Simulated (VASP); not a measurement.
# ZrPbO3 (Pmmm) in VASP: a series of runs

ZrPbO3 is run at these levels: r2SCAN; tasks: single point.

All numbers are computed with VASP 6.6.1; they aren't measurements. Logs are shortened: lines on timing, memory, paths and dates and some standing lists are left out, and cuts for length are marked.

## (1) The cell of the first run

The structure is orthorhombic, space group Pmmm (No. 47). Conventional cell: a = 3.910 Å, b = 4.160 Å, c = 4.409 Å, α = 90.00°, β = 90.00°, γ = 90.00°. Within 2.6 Å of Zr (site symmetry mmm) lie 6 O at 1.95 to 2.20 Å. Pb (site symmetry mmm) has 12 O at 2.85 to 3.03 Å and 8 Zr at 3.61 Å and 4 Pb at 3.91 to 4.16 Å within 4.2 Å. O (site symmetry mmm) has 2 Zr at 1.95 Å within 2.6 Å. Within 3.1 Å of O (site symmetry mmm) lie 2 Zr at 2.08 Å and 8 O at 2.85 to 3.03 Å and 4 Pb at 2.95 Å. Within 3.1 Å of O (site symmetry mmm) lie 2 Zr at 2.20 Å and 4 Pb at 2.85 Å and 8 O at 2.95 to 3.03 Å.

## (2) Single point, r2SCAN (strain -0.0600 x Voigt [1, -1, 0, 0, 0, 0])

Contents of POSCAR:

```
ZrPbO3
1.0
    3.9099774083      0.0000000000      0.0000000000
    0.0000000000      4.4091234605      0.0000000000
    0.0000000000      0.0000000000      4.1595504344
Zr Pb O
1 1 3
Direct
    0.0000000000      0.0000000000      0.0000000000
    0.5000000000      0.5000000000      0.5000000000
    0.5000000000      0.0000000000      0.0000000000
    0.0000000000      0.0000000000      0.5000000000
    0.0000000000      0.5000000000      0.0000000000
```

Contents of INCAR.step1:

```
  PREC = Accurate
  ENCUT = 520
  ISMEAR = 0
  SIGMA = 0.05
  LREAL = False
  LASPH = True
  NELM = 100
  NBANDS = 30
  GGA = PE
  ALGO = Normal
  EDIFF = 1E-4
  LWAVE = True
  LCHARG = False
```

Contents of INCAR.step2:

```
  PREC = Accurate
  ENCUT = 520
  EDIFF = 1E-6
  ISMEAR = 0
  SIGMA = 0.05
  LREAL = False
  LASPH = True
  NELM = 100
  ALGO = Normal
  ISIF = 2
  LWAVE = False
  LCHARG = True
  METAGGA = R2SCAN
  LMIXTAU = True
  LELF = True
  LVHAR = True
  NBANDS = 30
  ISTART = 1
```

Contents of KPOINTS:

```
Automatic mesh
0
Gamma
  6 6 6
```

Potentials or basis: VASP PAW PBE potentials, release 64 (Zr_sv, Pb_d, O).

Command:

```
$ cat potpaw_PBE.64/Zr_sv/POTCAR potpaw_PBE.64/Pb_d/POTCAR potpaw_PBE.64/O/POTCAR > POTCAR
$ cp INCAR.step1 INCAR
$ mpirun -np 1 vasp_std > vasp.out
$ cp INCAR.step2 INCAR
$ mpirun -np 1 vasp_std > vasp.out
```

OUTCAR:

```text
PREC = Accurate
   ENCUT = 520
   EDIFF = 1E-6
   ISMEAR = 0
   LREAL = False
   LASPH = True
   NELM = 100
   ISIF = 2
   METAGGA = R2SCAN
   ISTART = 1

 ion  position               nearest neighbor table
   1  0.000  0.000  0.000-   3 1.95   3 1.95   4 2.08   4 2.08   5 2.20   5 2.20   2 3.61   2 3.61
                             2 3.61   2 3.61   2 3.61   2 3.61   2 3.61   2 3.61
   2  0.500  0.500  0.500-   5 2.85   5 2.85   5 2.85   5 2.85   4 2.95   4 2.95   4 2.95   4 2.95
                             3 3.03   3 3.03   3 3.03   3 3.03   1 3.61   1 3.61   1 3.61   1 3.61
   3  0.500  0.000  0.000-   1 1.95   1 1.95   2 3.03   2 3.03   2 3.03   2 3.03
   4  0.000  0.000  0.500-   1 2.08   1 2.08   2 2.95   2 2.95   2 2.95   2 2.95
   5  0.000  0.500  0.000-   1 2.20   1 2.20   2 2.85   2 2.85   2 2.85   2 2.85

  LATTYP: Found a simple orthorhombic cell.
 ALAT       =     3.9099774083
 B/A-ratio  =     1.0638297872
 C/A-ratio  =     1.1276595745

  Lattice vectors:

 A1 = (  -3.9099774083,   0.0000000000,   0.0000000000)
 A2 = (   0.0000000000,   0.0000000000,   4.1595504344)
 A3 = (   0.0000000000,   4.4091234605,   0.0000000000)

Analysis of symmetry for initial positions (statically):
=====================================================================
 Subroutine PRICEL returns:
 Original cell was already a primitive cell.

 Routine SETGRP: Setting up the symmetry group for a
 simple orthorhombic supercell.

 Subroutine GETGRP returns: Found  8 space group operations
 (whereof  8 operations were pure point group operations)
 out of a pool of  8 trial point group operations.

The static configuration has the point symmetry D_2h.

Analysis of symmetry for dynamics (positions and initial velocities):
=====================================================================
 Subroutine PRICEL returns:
 Original cell was already a primitive cell.

 Routine SETGRP: Setting up the symmetry group for a
 simple orthorhombic supercell.

 Subroutine GETGRP returns: Found  8 space group operations
 (whereof  8 operations were pure point group operations)
 out of a pool of  8 trial point group operations.

The dynamic configuration has the point symmetry D_2h.

 Subroutine INISYM returns: Found  8 space group operations
 (whereof  8 operations are pure point group operations),
 and found     1 'primitive' translations

----------------------------------------------------------------------------------------

[... 94 lines left out ...]
   LSORBIT =      F    spin-orbit coupling
   LASPH  =      T    aspherical Exc in radial PAW
   ENCUT  =  520.0 eV  38.22 Ry    6.18 a.u.   7.27  8.20  7.73*2*pi/ulx,y,z
   NELM   =    100;   NELMIN=  2; NELMDL=  0     # of ELM steps
   EDIFF  = 0.1E-05   stopping-criterion for ELM
   LREAL  =      F    real-space projection
   EDIFFG = 0.1E-04   stopping-criterion for IOM
   NSW    =      0    number of steps for IOM
   IBRION =     -1    ionic relax: 0-MD 1-quasi-New 2-CG
   NFREE  =      0    steps in history (QN), initial steepest desc. (CG)
   ISIF   =      2    stress and relaxation
   ISYM   =      2    0-nonsym 1-usesym 2-fastsym
   POTIM  = 0.5000    time-step for ionic-motion
   TEBEG  =    0.0;   TEEND  =   0.0 temperature during run
   PSTRESS=    0.0 pullay stress
   NELECT =      44.0000    total number of electrons
   NUPDOWN=      -1.0000    fix difference up-down
   EMIN   =  10.00;   EMAX   =-10.00  energy-range for DOS
   EFERMI =   0.00;   METHOD = LEGACY
   ISMEAR =     0;   SIGMA  =   0.05  broadening in eV -4-tet -1-fermi 0-gaus
   EFERMI_NEDOS =   21; number of points for ismear=-14 and -15
   IALGO  =     38    algorithm
   IMIX   =      4    mixing-type and parameters
     AMIX     =   0.40;   BMIX     =  1.00
     AMIX_MAG =   1.60;   BMIX_MAG =  1.00
  volume/ion in A,a.u.               =      14.34        96.78
  Fermi-wavevector in a.u.,A,eV,Ry     =   1.391131  2.628857 26.330620  1.935246
  Thomas-Fermi vector in A             =   2.515000
   LORBIT       =      0    0 simple, 1 ext, 2 COOP (PROOUT), +10 PAW based schemes
   METAGGA = R2SCAN    functional components
   LHFCALC =     F    Hartree Fock is set to
   AEXX    =    0.0000 exact exchange contribution
   IVDW    =     0    specifies the selected vdW correction
   LEPSILON=     F    determine dielectric tensor
   LRPA    =     F    only Hartree local field effects (RPA)
 non-spin polarized calculation
 Gauss-broadening in eV      SIGMA  =   0.05
  energy-cutoff  :      520.00
  volume of cell :       71.71
 maximum number of plane-waves:      1968
 NGX is ok and might be reduce to    30
   NGX = 15   NGY = 17   NGZ = 15

 number of electron      43.9999999 magnetization

 Free energy of the ion-electron system (eV)
  ---------------------------------------------------
  ext. energy  EPLUGINS =         0.00000000
  ---------------------------------------------------
  free energy    TOTEN  =      -109.96297372 eV

  energy without entropy =     -109.96297372  energy(sigma->0) =     -109.96297372

 E-fermi :   5.5906     XC(G=0): -11.5940

 val. band max:        5.3668441127   @ k =   0.5000   0.0000   0.0000
 cond. band min:       7.6031046355   @ k =   0.5000   0.0000   0.0000
 fundamental gap:      2.2362605228
 Fermi energy:         5.5905610930

 k-point     1 :       0.0000    0.0000    0.0000
  band No.  band energies     occupation
      1     -43.1994      2.00000
      2     -20.8259      2.00000
      3     -20.6531      2.00000
      4     -20.6091      2.00000
      5     -12.7585      2.00000
      6     -12.2538      2.00000
[... 781 lines left out ...]
     29      13.8113      0.00000
     30      16.8399      0.00000

 [... further k-points ...]
[... 5 lines left out ...]
  --------------------------------------------------------------------------------------
  -------------------------------------------------------------------------------------
  Total        9.2289793     -4.3199004      0.3339423      0.0000000      0.0000000      0.0000000
  in kB      206.2012779    -96.5186898      7.4612064      0.0000000      0.0000000      0.0000000
  external PRESSURE =      39.0479315 kB  Pullay stress =       0.0000000 kB

 VOLUME and BASIS-vectors are now :
 -----------------------------------------------------------------------------
  energy-cutoff  :      520.00
  volume of cell :       71.71
      direct lattice vectors                 reciprocal lattice vectors
     3.909977408  0.000000000  0.000000000     0.255755953  0.000000000  0.000000000
     0.000000000  4.409123461  0.000000000     0.000000000  0.226802449  0.000000000
     0.000000000  0.000000000  4.159550434     0.000000000  0.000000000  0.240410596

 POSITION                                       TOTAL-FORCE (eV/Angst)
 -----------------------------------------------------------------------------------
      0.00000      0.00000      0.00000         0.000000      0.000000      0.000000
      1.95499      2.20456      2.07978         0.000000      0.000000      0.000000
      1.95499      0.00000      0.00000         0.000000      0.000000      0.000000
      0.00000      0.00000      2.07978         0.000000      0.000000      0.000000
      0.00000      2.20456      0.00000         0.000000      0.000000      0.000000
 -----------------------------------------------------------------------------------
    total drift:                                0.000000     -0.000000      0.000000

  FREE ENERGIE OF THE ION-ELECTRON SYSTEM (eV)
  ---------------------------------------------------
  free  energy   TOTEN  =      -109.9629737240 eV

  energy  without entropy=     -109.9629737240  energy(sigma->0) =     -109.96297372
```

It took 6.2 min on 1 thread of Intel Xeon Platinum 8375C at 2.90GHz (Ice Lake), shared host; peak memory 0.29 GiB.

Results:

```yaml
Free_energy: -109.9630 eV
Pressure: 3.9 GPa
Band_gap_on_the_k_mesh: 2.24 eV
```

Caveat: the cell differs from its parent crystal (strain -0.0600 x Voigt [1, -1, 0, 0, 0, 0]); the cell stands under pressure; the PAW data sets were made with another functional, which shifts forces and pressure a little; spin-orbit coupling is left out, which moves the levels of the heavy elements.

(Part 1 of 2 ends here.)
